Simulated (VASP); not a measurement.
MnZn: equation of state with PBE

Crystal: MnZn.

```
Zn Mn
1.0
     3.07000    0.00000    0.00000
     0.00000    3.07000    0.00000
     0.00000    0.00000    3.07000
Zn Mn
1 1
Direct
  0.50000 0.50000 0.50000
  0.00000 0.00000 0.00000
```

```
Program             : VASP 6.6.1
Task                : equation of state
Functional          : PBE
Potentials or basis : VASP PAW PBE potentials, release 64 (Zn, Mn_pv)
Cutoff              : 520 eV
k mesh              : 9 × 9 × 9
Occupations         : fermi-dirac, width 0.05 eV
Spin                : collinear spin, ferromagnetic start
Starting moments    : [0.0, 4.0] μB
```

```yaml
Equilibrium_volume: outside the volumes run
```

Energy against volume, from the lowest point:
```tsv
volume (Å³/atom)	energy (meV/atom)
13.599	0.00
13.889	4.12
14.178	10.79
14.467	17.66
14.757	26.29
15.046	36.77
15.335	48.64
```

All runs of the series together: 3.2 min on 1 thread of Intel(R) Xeon(R) Platinum 8488C (Sapphire Rapids), with other jobs on the host.
